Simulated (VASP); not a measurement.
# YN: the relaxed cell at several levels

How close do the usual functionals, with and without dispersion, come to the cell of YN? The levels: PBE, LDA, r2SCAN and PBE + D3(BJ). The start is a cell from a database of measured crystal structures.

Program: VASP 6.6.1. Level of theory: PBE; plane waves and PAW (Y_sv, N), in the first sound run; inputs show where later runs differ. Results are calculated unless marked as measured.

## 1. Starting point

Before any relaxation, the start is as follows. The structure is cubic, space group Fm-3m (No. 225). The conventional cell has a = 4.894 Å, b = 4.894 Å, c = 4.894 Å, α = 90.00°, β = 90.00°, γ = 90.00°. Nearest to Y lie 6 N at 2.45 Å. Nearest to N lie 6 Y at 2.45 Å. Farther neighbours and most contacts between anions are not listed.

## 2. Relaxation with PBE

Properties are meant for the cell that this level of theory prefers, so cell and atoms are relaxed first (ISIF = 3) until forces and stress are small; EDIFFG sets the threshold. PBE, the usual starting point, adds the gradient of the density.

Contents of INCAR:

```
SYSTEM = YN
PREC = Accurate
ENCUT = 560
EDIFF = 1E-06
NELM = 100
ISMEAR = -1
SIGMA = 0.05
LREAL = .FALSE.
ALGO = Normal
GGA = PE
NBANDS = 14
LASPH = .TRUE.
LORBIT = 11
LWAVE = .FALSE.
LCHARG = .FALSE.
KPAR = 2
IBRION = 2
NSW = 60
ISIF = 3
EDIFFG = -0.01
```

Contents of POSCAR:

```
YN
1.0
    0.0000000000      2.4467500000      2.4467500000
    2.4467500000      0.0000000000      2.4467500000
    2.4467500000      2.4467500000      0.0000000000
Y N
1 1
Direct
    0.5000000000      0.5000000000      0.5000000000
    0.0000000000      0.0000000000      0.0000000000
```

Contents of KPOINTS:

```
Automatic mesh
0
Gamma
8 8 8
0 0 0
```

PAW data sets: Y_sv and N (PBE family, release 64).

On the command line:

```
mpirun -np 2 vasp_std
```

What it wrote:

```text
[banner, memory and clock lines left out]
running    2 mpi-ranks, on    1 nodes
 distrk:  each k-point on    1 cores,    2 groups
 distr:  one band on    1 cores,    1 groups

 POSCAR found type information on POSCAR Y N
 POSCAR found :  2 types and       2 ions
 LDA part: xc-table for (Slater+PW92), standard interpolation
 POSCAR, INCAR and KPOINTS ok, starting setup
 FFT: planning ... GRIDC
 FFT: planning ... GRID_SOFT
 FFT: planning ... GRID
 WAVECAR not read
 entering main loop
       N       E                     dE             d eps       ncg     rms          rms(c)
DAV:   1     0.535543889615E+02    0.53554E+02   -0.84800E+03   812   0.120E+03
DAV:   2    -0.179646325817E+02   -0.71519E+02   -0.65275E+02  1096   0.246E+02
DAV:   3    -0.218348549632E+02   -0.38702E+01   -0.38494E+01  1114   0.473E+01
DAV:   4    -0.219249101075E+02   -0.90055E-01   -0.90011E-01   978   0.583E+00
DAV:   5    -0.219269781269E+02   -0.20680E-02   -0.20680E-02  1012   0.700E-01    0.308E+01
DAV:   6    -0.184385624236E+02    0.34884E+01   -0.10124E+01   914   0.268E+01    0.331E+01
DAV:   7    -0.182520562597E+02    0.18651E+00   -0.93066E-01   960   0.718E+00    0.240E+01
DAV:   8    -0.182454423524E+02    0.66139E-02   -0.32616E-01  1058   0.497E+00    0.985E+00
DAV:   9    -0.182263391843E+02    0.19103E-01   -0.38268E-02   896   0.186E+00    0.121E+00
DAV:  10    -0.182268545157E+02   -0.51533E-03   -0.20449E-03  1042   0.382E-01    0.723E-01
DAV:  11    -0.182269701718E+02   -0.11566E-03   -0.24047E-04   908   0.160E-01    0.188E-01
DAV:  12    -0.182269670422E+02    0.31296E-05   -0.38274E-05  1024   0.477E-02    0.710E-03
DAV:  13    -0.182269670597E+02   -0.17532E-07   -0.80876E-07   656   0.946E-03
   1 F= -.18226967E+02 E0= -.18226734E+02  d E =-.182270E+02
 curvature:   0.00 expect dE= 0.000E+00 dE for cont linesearch  0.000E+00
 trial: gam= 0.00000 g(F)=  0.586E-59 g(S)=  0.278E-02 ort = 0.000E+00 (trialstep = 0.100E+01)
 search vector abs. value=  0.278E-02
 bond charge predicted
       N       E                     dE             d eps       ncg     rms          rms(c)
DAV:   1    -0.182452399211E+02   -0.18273E-01   -0.38035E-01  1250   0.462E+00    0.138E+00
DAV:   2    -0.182290361805E+02    0.16204E-01   -0.27773E-02  1060   0.130E+00    0.581E-01
DAV:   3    -0.182260672203E+02    0.29690E-02   -0.15369E-02  1288   0.772E-01    0.631E-01
DAV:   4    -0.182261936346E+02   -0.12641E-03   -0.10197E-03  1166   0.230E-01    0.426E-01
DAV:   5    -0.182267636178E+02   -0.56998E-03   -0.72611E-04  1296   0.150E-01    0.503E-02
DAV:   6    -0.182267637391E+02   -0.12132E-06   -0.39838E-05  1124   0.484E-02    0.349E-02
DAV:   7    -0.182267766328E+02   -0.12894E-04   -0.19728E-05  1322   0.305E-02    0.189E-03
DAV:   8    -0.182267767044E+02   -0.71658E-07   -0.36091E-07   548   0.441E-03
   2 F= -.18226777E+02 E0= -.18226574E+02  d E =0.190355E-03
 trial-energy change:    0.000190  1 .order    0.000165   -0.002782    0.003113
 step:   0.4656(harm=  0.4719)  dis= 0.00000  next Energy=   -18.227612 (dE=-0.645E-03)
 bond charge predicted
       N       E                     dE             d eps       ncg     rms          rms(c)
DAV:   1    -0.182328392603E+02   -0.60626E-02   -0.10867E-01  1262   0.247E+00    0.741E-01
DAV:   2    -0.182282649052E+02    0.45744E-02   -0.75957E-03  1040   0.684E-01    0.305E-01
DAV:   3    -0.182273966145E+02    0.86829E-03   -0.42271E-03  1302   0.413E-01    0.334E-01
DAV:   4    -0.182274288079E+02   -0.32193E-04   -0.32380E-04  1182   0.128E-01    0.224E-01
DAV:   5    -0.182276014938E+02   -0.17269E-03   -0.19709E-04  1296   0.785E-02    0.275E-02
DAV:   6    -0.182276003366E+02    0.11572E-05   -0.16503E-05  1118   0.312E-02    0.268E-02
DAV:   7    -0.182276069019E+02   -0.65653E-05   -0.54903E-06  1232   0.186E-02    0.116E-03
DAV:   8    -0.182276068274E+02    0.74450E-07   -0.17756E-07   498   0.334E-03
   3 F= -.18227607E+02 E0= -.18227388E+02  d E =-.639768E-03
 curvature:  -0.24 expect dE=-0.310E-07 dE for cont linesearch -0.310E-07
 trial: gam=-0.00683 g(F)=  0.589E-60 g(S)=  0.132E-06 ort = 0.191E-04 (trialstep = 0.893E+00)
 search vector abs. value=  0.106E-09
 reached required accuracy - stopping structural energy minimisation
```

Run time: 27 s. Hardware: 2 MPI ranks of Intel Xeon Platinum 8488C (Sapphire Rapids), shared host; peak memory 0.34 GiB; 52 s of CPU time.

The logs omit lines about the potential files and the build; timing stands in the text.

From OUTCAR (step 2):

```text
ion  position               nearest neighbor table
   1  0.500  0.500  0.500-   2 2.45   2 2.45   2 2.45   2 2.45   2 2.45   2 2.45
   2  0.000  0.000  0.000-   1 2.45   1 2.45   1 2.45   1 2.45   1 2.45   1 2.45

  LATTYP: Found a face centered cubic cell.
 ALAT       =     4.8935000000

 Subroutine GETGRP returns: Found 48 space group operations
 (whereof 48 operations were pure point group operations)

The static configuration has the point symmetry O_h .

 Found     29 irreducible k-points:

   k-points           NKPTS =     29   k-points in BZ     NKDIM =     29   number of bands    NBANDS=     14

   dimension x,y,z NGX =    28 NGY =   28 NGZ =   28
   dimension x,y,z NGXF=    56 NGYF=   56 NGZF=   56

   ENCUT  =  560.0 eV  41.16 Ry    6.42 a.u.   6.68  6.68  6.68*2*pi/ulx,y,z

   NELECT =      16.0000    total number of electrons

 k-points in reciprocal lattice and weights: Automatic mesh
   0.00000000  0.00000000  0.00000000       0.002
   0.12500000  0.00000000  0.00000000       0.016
   0.25000000  0.00000000  0.00000000       0.016
   0.37500000  0.00000000  0.00000000       0.016
   0.50000000  0.00000000  0.00000000       0.008
   0.12500000  0.12500000  0.00000000       0.012
   0.25000000  0.12500000  0.00000000       0.047
   0.37500000  0.12500000  0.00000000       0.047
   0.50000000  0.12500000  0.00000000       0.047
[...]
-0.37500000  0.50000000  0.12500000       0.023
  -0.25000000  0.50000000  0.25000000       0.012

 average (electrostatic) potential at core
       1 -34.7162       2 -62.7144

 E-fermi :   4.2007

 k-point     1 :       0.0000    0.0000    0.0000
  band No.  band energies     occupation
    ...
      4     -16.4262      2.00000
      5      -8.7917      2.00000
      6       4.0985      1.77056
      7       4.0985      1.77056
      8       4.0985      1.77056
      9       7.2233      0.00000
     10       7.2233      0.00000
     11       7.2233      0.00000
     12       8.1651      0.00000
     13       9.1790      0.00000
    ...

 k-point     2 :       0.1250    0.0000    0.0000
  band No.  band energies     occupation
    ...
      4     -16.4384      2.00000
      5      -8.5329      2.00000
      6       3.1939      2.00000
      7       3.6059      1.99999
      8       3.6059      1.99999
      9       7.3312      0.00000
     10       7.5938      0.00000
     11       7.5938      0.00000
     12       9.0244      0.00000
     13       9.9308      0.00000
    ...

 k-point     3 :       0.2500    0.0000    0.0000
  band No.  band energies     occupation
    ...
      4     -16.4674      2.00000
      5      -7.9259      2.00000
      6       1.6799      2.00000
      7       2.7460      2.00000
      8       2.7460      2.00000
      9       7.7403      0.00000
     10       8.5455      0.00000
     11       8.5455      0.00000
     12      10.5578      0.00000
     13      11.5735      0.00000
    ...

  Total        0.0013484      0.0013484      0.0013484      0.0000000     -0.0000000     -0.0000000
  in kB        0.0732607      0.0732607      0.0732607      0.0000000     -0.0000000     -0.0000000
  external PRESSURE =       0.0732607 kB  Pullay stress =       0.0000000 kB

  energy-cutoff  :      560.00
  volume of cell :       29.49
      direct lattice vectors                 reciprocal lattice vectors
     0.000000000  2.452138213  2.452138213    -0.203903678  0.203903678  0.203903678
     2.452138213  0.000000000  2.452138213     0.203903678 -0.203903678  0.203903678
     2.452138213  2.452138213 -0.000000000     0.203903678  0.203903678 -0.203903678

 POSITION                                       TOTAL-FORCE (eV/Angst)
 -----------------------------------------------------------------------------------
      2.45214      2.45214      2.45214         0.000000     -0.000000      0.000000
      0.00000      0.00000      0.00000        -0.000000      0.000000     -0.000000
 -----------------------------------------------------------------------------------
    total drift:                                0.000000      0.000000      0.000000

  FREE ENERGIE OF THE ION-ELECTRON SYSTEM (eV)
  ---------------------------------------------------
  free  energy   TOTEN  =       -18.2276068274 eV

  energy  without entropy=      -18.2271692034  energy(sigma->0) =      -18.22738802

 reached required accuracy - stopping structural energy minimisation

 total charge
# of ion       s       p       d       f       tot
--------------------------------------------------
    1        2.192   6.527   1.048   0.091   9.858
    2        1.242   2.407   0.000   0.000   3.649
--------------------------------------------------
tot          3.434   8.933   1.048   0.091  13.507

[... 3 further parts left out ...]
```

CONTCAR:

```
YN
   1.00000000000000
     0.0000000000000000    2.4521382129838627    2.4521382129838627
     2.4521382129838627    0.0000000000000000    2.4521382129838627
     2.4521382129838627    2.4521382129838627   -0.0000000000000000
  Y               N
     1     1
Direct
     0.5000000000000000    0.5000000000000000    0.5000000000000000
     0.0000000000000000    0.0000000000000000    0.0000000000000000
```

The gap is read on the k-mesh alone, so it is an upper bound where the band edges lie off the mesh. The run keeps the 48 symmetry operations of its start, so it cannot find a distortion of lower symmetry.

The steps of the relaxation:

```
step  energy less that of the first step (eV)  largest force (eV/Å)  pressure (GPa)  volume (Å³)
   1                                   0.0000                0.0000            1.07        29.30
   2                                   0.0002                0.0000           -1.18        29.71
   3                                  -0.0006                0.0000            0.01        29.49
```

```
conventional cell, symmetrised  before  after  change
                         a (Å)   4.894  4.904  +0.2 %
                         b (Å)   4.894  4.904  +0.2 %
                         c (Å)   4.894  4.904  +0.2 %
              volume (Å³/atom)   14.65  14.74  +0.7 %
```

The relaxed structure:

```xyz
2
Lattice="0.0000 2.4521 2.4521 2.4521 0.0000 2.4521 2.4521 2.4521 0.0000" Properties=species:S:1:pos:R:3 pbc="T T T"
Y     2.4521    2.4521    2.4521
N     0.0000    0.0000    0.0000
```

Numbers from this step:

```yaml
electrons: 16
bands: 14
irreducible_k_points: 29
symmetry_operations: 48
free_energy_toten: -18.23 eV
energy_at_zero_smearing: -18.23 eV
fermi_energy: 4.201 eV
pressure: 0.007326 GPa
metallic: no
valence_top_at_k: 0, 0, 0
conduction_bottom_at_k: 0.5, 0.5, 0
least_direct_gap_at_k: 0.5, 0.5, 0
scf_cycles_over_all_ionic_steps: 29
gap_on_the_k_mesh: 0.2033 eV
least_direct_gap_on_the_k_mesh: 0.5992 eV
```

It ends with forces that vanish by symmetry and a pressure of 0.01 GPa. The volume lies +0.7 % from that of the database's start. The conventional cell has a = 4.904 Å.

(Continued in part 2 of 2.)

[Lines on the potential files, build, host, timing and source positions are cut from VASP's logs without a mark.]

[Logs are printed without paths, hosts, clocks, repeated set-up lines and the standing remarks that a program may print on its own settings, such as how far it seeks lower states.]

[Hosts, paths, dates, database ids (printed as entryN), source tags and the programs' standing remarks are cut or masked in the printed files.]

[A measured line is paired with the nearest computed mode of its activity, which favours agreement.]

[In band tables of VASP the shares of atoms and orbitals are scaled to a sum of 1 inside the atoms' spheres.]
